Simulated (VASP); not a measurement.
# AgB2 (P6/mmm) in VASP: further runs

The runs below take AgB2 through single point, with r2SCAN.

Everything below comes from runs of VASP 6.6.1. Logs are shortened: lines on timing, memory, paths and dates and some standing lists are left out, and cuts for length are marked.

### Step 1. Starting point

Symmetry: P6/mmm, No. 191, hexagonal system. Conventional cell: a = 3.000 Å, b = 3.000 Å, c = 3.240 Å, α = 90.00°, β = 90.00°, γ = 120.00°. Around Ag (site symmetry 6/mmm) lie 12 B at 2.37 Å. Around B (site symmetry -6m2) lie 3 B at 1.73 Å.

### Step 2. Single point, r2SCAN

INCAR

```
SYSTEM = AgB2
PREC = Accurate
ENCUT = 900
EDIFF = 1E-6
ISMEAR = 0
SIGMA = 0.05
LREAL = .False.
LASPH = .True.
NELM = 100
ALGO = Normal
ISIF = 2
LWAVE = .False.
LCHARG = .False.
METAGGA = R2SCAN
LMIXTAU = .True.
ADDGRID = .False.
```

KPOINTS

```
regular mesh
0
Gamma
  4 4 3
  0 0 0
```

POSCAR

```
AgB2
1.0
    3.0000000000      0.0000000000      0.0000000000
   -1.5000000000      2.5980762114      0.0000000000
    0.0000000000      0.0000000000      3.2400000000
Ag B
1 2
Direct
    0.0172000000      0.0014340000     -0.0107780000
    0.6537670000      0.3220700000      0.4709270000
    0.3421410000      0.7037590000      0.5156140000
```

Potentials or basis: VASP PAW PBE potentials, release 64 (Ag, B).

Run with:

```sh
$ cat potpaw_PBE.64/Ag/POTCAR potpaw_PBE.64/B/POTCAR > POTCAR
$ mpirun -np 1 vasp_std > vasp.out
```

OUTCAR:

```text
SYSTEM = AgB2
   PREC = Accurate
   ENCUT = 900
   EDIFF = 1E-6
   ISMEAR = 0
   LREAL = .False.
   LASPH = .True.
   NELM = 100
   ISIF = 2
   METAGGA = R2SCAN

 Found     26 irreducible k-points:

 Following reciprocal coordinates:
            Coordinates               Weight
  0.000000  0.000000  0.000000      1.000000
  0.250000 -0.000000  0.000000      2.000000
  0.000000  0.250000  0.000000      2.000000
 -0.250000  0.250000  0.000000      2.000000
  0.500000 -0.000000  0.000000      1.000000
  0.000000  0.500000  0.000000      1.000000
   k-points           NKPTS =     26   k-points in BZ     NKDIM =     26   number of bands    NBANDS=     12
   number of dos      NEDOS =    301   number of ions     NIONS =      3
   total plane-waves  NPLWV =  28800
   dimension x,y,z NGX =    30 NGY =   30 NGZ =   32
   dimension x,y,z NGXF=    60 NGYF=   60 NGZF=   64
   ions per type =               1   2
   NGX,Y,Z   is equivalent  to a cutoff of  16.62, 16.62, 16.42 a.u.
   NGXF,Y,Z  is equivalent  to a cutoff of  33.25, 33.25, 32.84 a.u.
 SYSTEM =  AgB2
   PREC   = accura    normal or accurate (medium, high low for compatibility)
   ISTART =      0    job   : 0-new  1-cont  2-samecut
   ICHARG =      2    charge: 1-file 2-atom 10-const
   ISPIN  =      1    spin polarized calculation?
   LNONCOLLINEAR =      F non collinear calculations
   LSORBIT =      F    spin-orbit coupling
   LASPH  =      T    aspherical Exc in radial PAW
   ENCUT  =  900.0 eV  66.15 Ry    8.13 a.u.   7.34  7.34  7.93*2*pi/ulx,y,z
   NELM   =    100;   NELMIN=  2; NELMDL= -5     # of ELM steps
   EDIFF  = 0.1E-05   stopping-criterion for ELM
   LREAL  =      F    real-space projection
   EDIFFG = 0.1E-04   stopping-criterion for IOM
   NSW    =      0    number of steps for IOM
   IBRION =     -1    ionic relax: 0-MD 1-quasi-New 2-CG
   NFREE  =      0    steps in history (QN), initial steepest desc. (CG)
   ISIF   =      2    stress and relaxation
   ISYM   =      2    0-nonsym 1-usesym 2-fastsym
   POTIM  = 0.5000    time-step for ionic-motion
   TEBEG  =    0.0;   TEEND  =   0.0 temperature during run
   PSTRESS=    0.0 pullay stress
   NELECT =      17.0000    total number of electrons
   NUPDOWN=      -1.0000    fix difference up-down
   EMIN   =  10.00;   EMAX   =-10.00  energy-range for DOS
   EFERMI =   0.00;   METHOD = LEGACY
   ISMEAR =     0;   SIGMA  =   0.05  broadening in eV -4-tet -1-fermi 0-gaus
   EFERMI_NEDOS =   21; number of points for ismear=-14 and -15
   IALGO  =     38    algorithm
   IMIX   =      4    mixing-type and parameters
     AMIX     =   0.40;   BMIX     =  1.00
     AMIX_MAG =   1.60;   BMIX_MAG =  1.00
  volume/ion in A,a.u.               =       8.42        56.81
  Fermi-wavevector in a.u.,A,eV,Ry     =   1.434779  2.711340 28.008838  2.058591
  Thomas-Fermi vector in A             =   2.554150
   LORBIT       =      0    0 simple, 1 ext, 2 COOP (PROOUT), +10 PAW based schemes
   METAGGA = R2SCAN    functional components
   LHFCALC =     F    Hartree Fock is set to
   AEXX    =    0.0000 exact exchange contribution
   IVDW    =     0    specifies the selected vdW correction
   LEPSILON=     F    determine dielectric tensor
   LRPA    =     F    only Hartree local field effects (RPA)
 non-spin polarized calculation
 Gauss-broadening in eV      SIGMA  =   0.05
  energy-cutoff  :      900.00
  volume of cell :       25.25
 maximum number of plane-waves:      1561
 NGX is ok and might be reduce to    30
   NGX = 15   NGY = 15   NGZ = 15

 number of electron      17.0000000 magnetization

 Free energy of the ion-electron system (eV)
  ---------------------------------------------------
  ext. energy  EPLUGINS =         0.00000000
  ---------------------------------------------------
  free energy    TOTEN  =       -32.88642291 eV

  energy without entropy =      -32.88068777  energy(sigma->0) =      -32.88355534

 E-fermi :  10.4811     XC(G=0): -14.2687

 val. band max:       10.4562256657   @ k =  -0.2500   0.2500   0.3333
 cond. band min:      10.4839644114   @ k =   0.2500  -0.0000   0.0000
 fundamental gap:      0.0277387457
 Fermi energy:        10.4811363276

 k-point     1 :       0.0000    0.0000    0.0000
  band No.  band energies     occupation
      1      -4.5251      2.00000
      2       3.3295      2.00000
      3       3.7103      2.00000
      4       3.9022      2.00000
      5       5.3505      2.00000
      6       5.4803      2.00000
      7       7.3632      2.00000
      8      10.9449      0.00000
      9      12.6230      0.00000
     10      15.4322      0.00000
     11      16.4176      0.00000
     12      17.4429      0.00000

 k-point     2 :       0.2500   -0.0000    0.0000
  band No.  band energies     occupation
      1      -3.2860      2.00000
      2       2.8311      2.00000
      3       3.6210      2.00000
      4       3.7762      2.00000
      5       4.5526      2.00000
      6       5.2938      2.00000
      7       8.2139      2.00000
      8       9.2934      2.00000
      9      10.4840      0.93624
     10      16.0469      0.00000
     11      17.1652      0.00000
     12      19.1978      0.00000

 k-point     3 :       0.0000    0.2500    0.0000
  band No.  band energies     occupation
      1      -3.3214      2.00000
      2       2.7022      2.00000
      3       3.6417      2.00000
      4       3.9546      2.00000
      5       4.6665      2.00000
      6       5.2236      2.00000
      7       8.1863      2.00000
      8       9.4980      2.00000
      9      10.2242      2.00000
     10      16.0571      0.00000
     11      17.6234      0.00000
     12      19.1039      0.00000

 k-point     4 :      -0.2500    0.2500    0.0000
  band No.  band energies     occupation
      1      -3.2852      2.00000
      2       2.8340      2.00000
      3       3.6402      2.00000
      4       3.7708      2.00000
      5       4.5363      2.00000
      6       5.3038      2.00000
      7       8.2294      2.00000
      8       9.2255      2.00000
      9      10.4874      0.86011
     10      16.0519      0.00000
     11      17.2230      0.00000
     12      19.2113      0.00000

 k-point     5 :       0.5000   -0.0000    0.0000
  band No.  band energies     occupation
      1      -0.2736      2.00000
      2       0.1183      2.00000
      3       2.9070      2.00000
      4       3.3322      2.00000
      5       5.1189      2.00000
      6       5.9850      2.00000
      7       7.0400      2.00000
      8       7.2597      2.00000
      9      13.9739      0.00000
     10      15.1051      0.00000
     11      17.1013      0.00000
     12      17.6051      0.00000

 k-point     6 :       0.0000    0.5000    0.0000
  band No.  band energies     occupation
      1      -0.7233      2.00000
      2       0.3905      2.00000
      3       3.1314      2.00000
      4       3.4206      2.00000
      5       5.0403      2.00000
      6       5.9772      2.00000
      7       7.1919      2.00000
      8       7.4495      2.00000
      9      12.8638      0.00000
     10      15.5879      0.00000
     11      17.3994      0.00000
     12      17.6310      0.00000

 [... further k-points ...]
[... 5 lines left out ...]
  --------------------------------------------------------------------------------------
  -------------------------------------------------------------------------------------
  Total        6.0811991      8.1700066     13.1050082     -0.0067723      0.1735601      0.0463135
  in kB      385.8172622    518.3401383    831.4377280     -0.4296653     11.0113913      2.9383281
  external PRESSURE =     578.5317095 kB  Pullay stress =       0.0000000 kB

 VOLUME and BASIS-vectors are now :
 -----------------------------------------------------------------------------
  energy-cutoff  :      900.00
  volume of cell :       25.25
      direct lattice vectors                 reciprocal lattice vectors
     3.000000000  0.000000000  0.000000000     0.333333333  0.192450090  0.000000000
    -1.500000000  2.598076211  0.000000000     0.000000000  0.384900179  0.000000000
     0.000000000  0.000000000  3.240000000     0.000000000  0.000000000  0.308641975

 POSITION                                       TOTAL-FORCE (eV/Angst)
 -----------------------------------------------------------------------------------
      0.04945      0.00373      3.20508        -0.203356      0.044701      0.227120
      1.47820      0.83676      1.52580         0.278164      1.364566      0.884006
     -0.02922      1.82842      1.67059        -0.074808     -1.409266     -1.111126
 -----------------------------------------------------------------------------------
    total drift:                                0.000114      0.000061     -0.000065

  FREE ENERGIE OF THE ION-ELECTRON SYSTEM (eV)
  ---------------------------------------------------
  free  energy   TOTEN  =       -32.8864229083 eV

  energy  without entropy=      -32.8806877710  energy(sigma->0) =      -32.88355534
```

It took 35 s on 1 thread of Intel Xeon 6975P-C (Granite Rapids), shared host; peak memory 0.18 GiB.

The run converged, but some of its settings lie outside the range that counts as converged, so its numbers aren't taken as properties of the crystal.

Results:

| Quantity | Value |
| --- | --- |
| Free energy | -32.8864 eV |
| Pressure | 57.9 GPa |
| Largest force | 1.796 eV/Å |
| Band gap on the k mesh | none (metal or under the smearing width) |

Caveat: the k mesh is coarse (spacing up to 0.65 Å⁻¹), so the values aren't converged; the PAW data sets were made with another functional, which shifts forces and pressure a little.

### Step 3. Single point, r2SCAN

Edit INCAR of step 2 so:

```diff
@@ -2,3 +2,3 @@
 PREC = Accurate
-ENCUT = 900
+ENCUT = 400
 EDIFF = 1E-6
```

KPOINTS

```
regular mesh
0
Gamma
  6 6 5
  0 0 0
```

POSCAR

```
AgB2
1.0
    3.0000000000      0.0000000000      0.0000000000
   -1.5000000000      2.5980762114      0.0000000000
    0.0000000000      0.0000000000      3.2400000000
Ag B
1 2
Direct
    0.0000000000      0.0000000000      0.0000000000
    0.6666666667      0.3333333333      0.5000000000
    0.3333333333      0.6666666667      0.5000000000
```

Potentials or basis: VASP PAW PBE potentials, release 64 (Ag, B).

Run with:

```sh
$ cat potpaw_PBE.64/Ag/POTCAR potpaw_PBE.64/B/POTCAR > POTCAR
$ mpirun -np 1 vasp_std > vasp.out
```

Run time: 12 s. Hardware: 1 thread of Intel Xeon 6975P-C (Granite Rapids), shared host; peak memory 0.13 GiB.

These settings aren't checked as converged: the numbers below hold their error.

What came out:

* Free energy: -33.1649 eV
* Pressure: 53.6 GPa
* Band gap on the k mesh: none (metal or under the smearing width)

Caveat: the k mesh is coarse (spacing up to 0.40 Å⁻¹), so the values aren't converged; the pressure on the cell as given is tens of GPa; the PAW data sets were made with another functional, which shifts forces and pressure a little.
